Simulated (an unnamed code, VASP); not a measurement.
# MgAl2S4: VASP beside the unnamed code, part 2 of 2

One calculation is typed for both programs; each brings its own data sets and cutoff. How far apart do they land?  The structure shown is the end of the VASP relaxation below.

VASP 6.6.1 and the unnamed code.

So far: Set-up; VASP: relaxation, PBEsol; the unnamed code: single point, PBEsol.

## Step 4: Side by side

Known differences besides the PAW data sets themselves: the data sets hold 40 valence electrons in the unnamed code (default PAW (the set named soft_2) files) and 32 in VASP; the cutoff is 420 eV in the unnamed code and 300 eV in VASP (PREC = Normal); the unnamed code makes its cores anew for this functional, VASP keeps those of its PBE data sets; VASP leaves aspherical gradient terms in its spheres out (LASPH is not set), the unnamed code keeps them. Total energies have different zeros and are not compared.

Both answers:

| quantity | unnamed code | VASP | difference |
| --- | --- | --- | --- |
| gap on the k mesh (eV) | 2.027 | 2.041 | -0.014 |

At this near-relaxed geometry the largest component of a force difference is 16 meV/Å.

## Step 5: VASP: band structure, PBEsol

The same path points are solved in both programs, so levels can be compared one by one.

INCAR reads:

```
SYSTEM = MgAl2S4
PREC = Normal
ENCUT = 300
EDIFF = 1E-06
NELM = 120
ISMEAR = 0
SIGMA = 0.05
LREAL = .FALSE.
ALGO = Fast
GGA = PS
NBANDS = 34
LORBIT = 11
LWAVE = .FALSE.
LCHARG = .TRUE.
IDIPOL = 3
LDIPOL = .TRUE.
DIPOL = 0.5 0.5 0.5
LVHAR = .TRUE.
LVACPOTAV = .TRUE.
LELF = .TRUE.
NEDOS = 1500
```

POSCAR reads:

```
MgAl2S4
1.0
    3.7152318600      0.0000000000      0.0000000000
   -1.8576159300      3.2174851720      0.0000000000
    0.0000000000      0.0000000000     24.0383722454
S Al Mg
4 2 1
Direct
    0.6666666670      0.3333333330      0.6868666734
    0.3333333330      0.6666666670      0.5567691907
    0.0000000000      0.0000000000      0.4432308093
    0.6666666670      0.3333333330      0.3131333266
    0.3333333330      0.6666666670      0.6469076187
    0.0000000000      0.0000000000      0.3530923813
    0.6666666670      0.3333333330      0.5000000000
```

KPOINTS reads:

```
Automatic mesh
0
Gamma
9 9 1
0 0 0
```

KPOINTS_OPT reads:

```
Line mode
14
Line-mode
Reciprocal
  0.00000000   0.00000000   0.00000000 GAMMA
  0.50000000   0.00000000   0.00000000 M

  0.50000000   0.00000000   0.00000000 M
  0.33333333   0.33333333   0.00000000 K

  0.33333333   0.33333333   0.00000000 K
  0.00000000   0.00000000   0.00000000 GAMMA
```

The projector-augmented-wave data sets are S, Al and Mg (PBE family, release 64).

The run is started by

```sh
$ mpirun -np 4 vasp_std
```

Numbers of over 12 decimals in the logs are rounded to 6 here.

Output:

```text
[banner, memory and clock lines left out]
running    4 mpi-ranks, on    1 nodes
[...]
[... a notice as in an earlier step ...]

 LDA part: xc-table for (Slater+PW92), standard interpolation
|                                                                             |
|           W    W    AA    RRRRR   N    N  II  N    N   GGGG   !!!           |
|           W    W   A  A   R    R  NN   N  II  NN   N  G    G  !!!           |
|           W    W  A    A  R    R  N N  N  II  N N  N  G       !!!           |
|           W WW W  AAAAAA  RRRRR   N  N N  II  N  N N  G  GGG   !            |
|           WW  WW  A    A  R   R   N   NN  II  N   NN  G    G                |
|           W    W  A    A  R    R  N    N  II  N    N   GGGG   !!!           |
|                                                                             |
|     The number of bands has been changed from the values supplied in        |
|     The orbitals not found in the WAVECAR file will be initialized with     |
|     random numbers, which is usually adequate. For correlated               |
[...]
1 F= -.35579360E+02 E0= -.35579360E+02  d E =-.103171E-10
 Start KPOINTS_OPT (optional k-point list driver)
k-point batch [1-12\42]
       N       E                     dE             ncg
DAV:   1    -0.308337953103E+03   -0.36160E+04      864
DAV:   2    -0.203976032086E+04   -0.17314E+04     1176
DAV:   3    -0.224844609902E+04   -0.20869E+03     1072
DAV:   4    -0.225349422738E+04   -0.50481E+01     1176
DAV:   5    -0.225361740858E+04   -0.12318E+00     1120
DAV:   6    -0.225362324344E+04   -0.58349E-02     1216
DAV:   7    -0.225362352084E+04   -0.27740E-03     1140
DAV:   8    -0.225362353128E+04   -0.10440E-04     1120
DAV:   9    -0.225362353164E+04   -0.36032E-06      772
[...]
k-point batch [37-42\42]
       N       E                     dE             ncg
DAV:   1     0.364546726188E+04   -0.49163E+03      432
DAV:   2     0.273061854073E+04   -0.91485E+03      560
DAV:   3     0.261259085165E+04   -0.11803E+03      544
DAV:   4     0.260980374915E+04   -0.27871E+01      544
DAV:   5     0.260973395976E+04   -0.69789E-01      596
DAV:   6     0.260973091839E+04   -0.30414E-02      592
DAV:   7     0.260973085286E+04   -0.65522E-04      592
DAV:   8     0.260973084945E+04   -0.34184E-05      544
DAV:   9     0.260973084930E+04   -0.14210E-06      384
```

Hardware: 4 MPI ranks of Intel Xeon Platinum 8488C (Sapphire Rapids), shared host.

Parts of OUTCAR (step 5):

```text
  Total       -1.7186789     -1.7186789     -0.6726338     -0.0000000      0.0000000      0.0000000
  in kB       -9.5829187     -9.5829187     -3.7504356     -0.0000000      0.0000000      0.0000000
  external PRESSURE =      -7.6387576 kB  Pullay stress =       0.0000000 kB

 POSITION                                       TOTAL-FORCE (eV/Angst)
 -----------------------------------------------------------------------------------
      1.85762      1.07250     16.51116        -0.000000      0.000000     -0.028023
     -0.00000      2.14499     13.38383        -0.000000      0.000000     -0.019590
      0.00000      0.00000     10.65455         0.000000      0.000000      0.019590
      1.85762      1.07250      7.52722         0.000000      0.000000      0.028023
     -0.00000      2.14499     15.55061         0.000000     -0.000000     -0.017833
      0.00000      0.00000      8.48777        -0.000000      0.000000      0.017833
      1.85762      1.07250     12.01919         0.000000      0.000000      0.000000
 -----------------------------------------------------------------------------------
    total drift:                                0.000029     -0.000015      0.000018

  FREE ENERGIE OF THE ION-ELECTRON SYSTEM (eV)
  ---------------------------------------------------
  free  energy   TOTEN  =       -35.5793597234 eV

  energy  without entropy=      -35.5793597234  energy(sigma->0) =      -35.57935972

[... 1 part as in an earlier step ...]

[... 2 further parts left out ...]
[key lines of the parts left out:]
E-fermi :  -0.5617
```

## Step 6: unnamed code: band structure, PBEsol

The same cell, functional, mesh and smearing now go to the unnamed code, which takes its cutoff from its data sets.

input.yaml reads:

```yaml
crystal:
  lattice:
    - [3.71523186, 0.0, 0.0]
    - [-1.85761593, 3.217485172, 0.0]
    - [0.0, 0.0, 24.0383722454]
  atoms:
    - { symbol: S, position: [0.666666667, 0.333333333, 0.6868666734] }
    - { symbol: S, position: [0.333333333, 0.666666667, 0.5567691907] }
    - { symbol: S, position: [0.0, 0.0, 0.4432308093] }
    - { symbol: S, position: [0.666666667, 0.333333333, 0.3131333266] }
    - { symbol: Al, position: [0.333333333, 0.666666667, 0.6469076187] }
    - { symbol: Al, position: [0.0, 0.0, 0.3530923813] }
    - { symbol: Mg, position: [0.666666667, 0.333333333, 0.5] }
hamiltonian:
  xc: pbesol
  pseudopotentials: { kind: paw }
kpoints:
  mp_grid: { grid: [9, 9, 1] }
  band_path:
    path:
      - [0.0, 0.0, 0.0]
      - [0.03846, 0.0, 0.0]
      - [0.07692, 0.0, 0.0]
      - [0.15385, 0.0, 0.0]
      - [0.19231, 0.0, 0.0]
      - [0.26923, 0.0, 0.0]
      - [0.30769, 0.0, 0.0]
      - [0.34615, 0.0, 0.0]
      - [0.42308, 0.0, 0.0]
      - [0.46154, 0.0, 0.0]
      - [0.5, 0.0, 0.0]
      - [0.48718, 0.02564, 0.0]
      - [0.47436, 0.05128, 0.0]
      - [0.44872, 0.10256, 0.0]
      - [0.4359, 0.12821, 0.0]
      - [0.41026, 0.17949, 0.0]
      - [0.39744, 0.20513, 0.0]
      - [0.37179, 0.25641, 0.0]
      - [0.35897, 0.28205, 0.0]
      - [0.34615, 0.30769, 0.0]
      - [0.33333, 0.33333, 0.0]
      - [0.30769, 0.30769, 0.0]
      - [0.25641, 0.25641, 0.0]
      - [0.23077, 0.23077, 0.0]
      - [0.20513, 0.20513, 0.0]
      - [0.15385, 0.15385, 0.0]
      - [0.12821, 0.12821, 0.0]
      - [0.07692, 0.07692, 0.0]
      - [0.05128, 0.05128, 0.0]
      - [0.0, 0.0, 0.0]
    npoints: 1
scf:
  occupations: { method: gaussian, width: 0.05 }
  n_extra_bands: 9
efield:
  axis: 3
  dipole_correction: true
  ramp_width: 0.04
output:
  forces: true
  eigenvalues: true
  write_density: true
  write_potential: true
  elf: true
  volumetric_format: npy
```

The run is started by

```sh
$ dft run input.yaml --threads 4 --pin off --max-ram 9216MiB --backend cpu --events-out ev --progress --plain --runs-dir out
```

Output:

```text
[...]
Crystal: 7 atoms, lattice volume = 287.348 Å³
Basis set: ecut = 420 eV, 5649 PW (Γ), exchange–correlation on 50×50×324 points (8 copies of the dense FFT grid, shifted against one another)
Bands: 29, of which v1, the nominal top of the filled ones, is band 20 counted from 1 (19 counted from 0)
Symmetry: 6 space group operations
[...]
k-point 1: bands = [... 16 lower, -1.1175, -0.7714, -0.6239, -0.2476, 2.4184, 2.6181, 4.1684, 4.2647, ... 5 higher]
  k-point 2: bands = [... 16 lower, -1.7750, -1.3323, -1.0557, -0.3805, 2.7088, 2.8065, 4.0297, 4.4153, ... 5 higher]
  k-point 11: bands = [... 16 lower, -2.4049, -2.0180, -2.0180, -1.6865, 3.3791, 3.3792, 4.4382, 4.4383, ... 5 higher]
[key lines of the parts left out:]
SCF converged after 7 iterations
Free energy (F): -6508.897805 eV
Fermi energy:    0.804639 eV
Dipole field:    D = 0.000059 V/Å  (p = 0.000094 e·Å, saw-weighted, corrected)
Work function:   Φ+ = 4.4062 eV   Φ− = 4.4077 eV
```

Wall time 3.6 s (4 threads of Intel Xeon Platinum 8488C (Sapphire Rapids), shared host); peak memory 0.62 GiB.

## Step 7: Side by side

Compared:

| quantity | unnamed code | VASP | difference |
| --- | --- | --- | --- |
| gap over the path points (eV) | 2.027 | 2.039 | -0.012 |

Levels at points of the path, from each program's valence-band top (eV; 4 filled, then empty):

| k (reciprocal lattice) | unnamed code | VASP |
| --- | --- | --- |
| 0.000 0.000 0.000 | -0.43 -0.43 0.00 0.00 2.03 2.26 4.46 | -0.43 -0.43 0.00 0.00 2.04 2.27 4.46 |
| 0.038 0.000 0.000 | -0.49 -0.45 -0.06 0.00 2.12 2.35 4.50 | -0.50 -0.45 -0.06 0.00 2.13 2.36 4.51 |
| 0.077 0.000 0.000 | -0.68 -0.50 -0.22 -0.02 2.36 2.57 4.53 | -0.68 -0.50 -0.22 -0.02 2.37 2.58 4.55 |
| 0.154 0.000 0.000 | -1.23 -0.70 -0.66 -0.08 2.90 3.08 4.23 | -1.23 -0.70 -0.67 -0.08 2.92 3.09 4.25 |
| 0.192 0.000 0.000 | -1.46 -0.95 -0.77 -0.13 2.98 3.11 4.23 | -1.46 -0.95 -0.77 -0.13 2.99 3.13 4.24 |
| 0.269 0.000 0.000 | -1.73 -1.32 -0.97 -0.24 2.73 2.78 4.12 | -1.73 -1.33 -0.97 -0.24 2.75 2.79 4.13 |
| 0.308 0.000 0.000 | -1.90 -1.42 -1.06 -0.30 2.56 2.58 3.91 | -1.90 -1.42 -1.07 -0.30 2.58 2.59 3.93 |
| 0.346 0.000 0.000 | -2.07 -1.49 -1.14 -0.36 2.40 2.41 3.70 | -2.07 -1.49 -1.15 -0.36 2.41 2.43 3.71 |
| 0.423 0.000 0.000 | -2.15 -1.61 -1.26 -0.44 2.14 2.19 3.37 | -2.15 -1.61 -1.26 -0.44 2.15 2.20 3.38 |
| 0.462 0.000 0.000 | -2.09 -1.66 -1.29 -0.46 2.07 2.13 3.28 | -2.10 -1.66 -1.29 -0.46 2.08 2.14 3.30 |

At this near-relaxed geometry the largest component of a force difference is 13 meV/Å. Among the levels compared (up to four filled and three empty ones at each point), filled levels agree within 11 meV and empty ones within 24 meV.

## Step 8: Outcome

```json
{"difference in gap on the k mesh (single point, PBEsol)": "-0.014 eV", "r.m.s. force difference (single point, PBEsol)": "6.6 meV/Å", "difference in gap over the path points (band structure, PBEsol)": "-0.012 eV"}
```

In words: The r.m.s. force difference is 6.6 meV/Å (single point, PBEsol), within the 12 meV/Å picked in this series as the mark of a large difference. How closely two codes agree says nothing of how well the functional describes the real material.

[Lines on the potential files, build, host, timing and source positions are cut from VASP's logs without a mark.]

[Logs are printed without paths, hosts, clocks, repeated set-up lines and the standing remarks that a program may print on its own settings, such as how far it seeks lower states.]

[Hosts, paths, dates, database ids (printed as entryN), source tags and the programs' standing remarks are cut or masked in the printed files.]
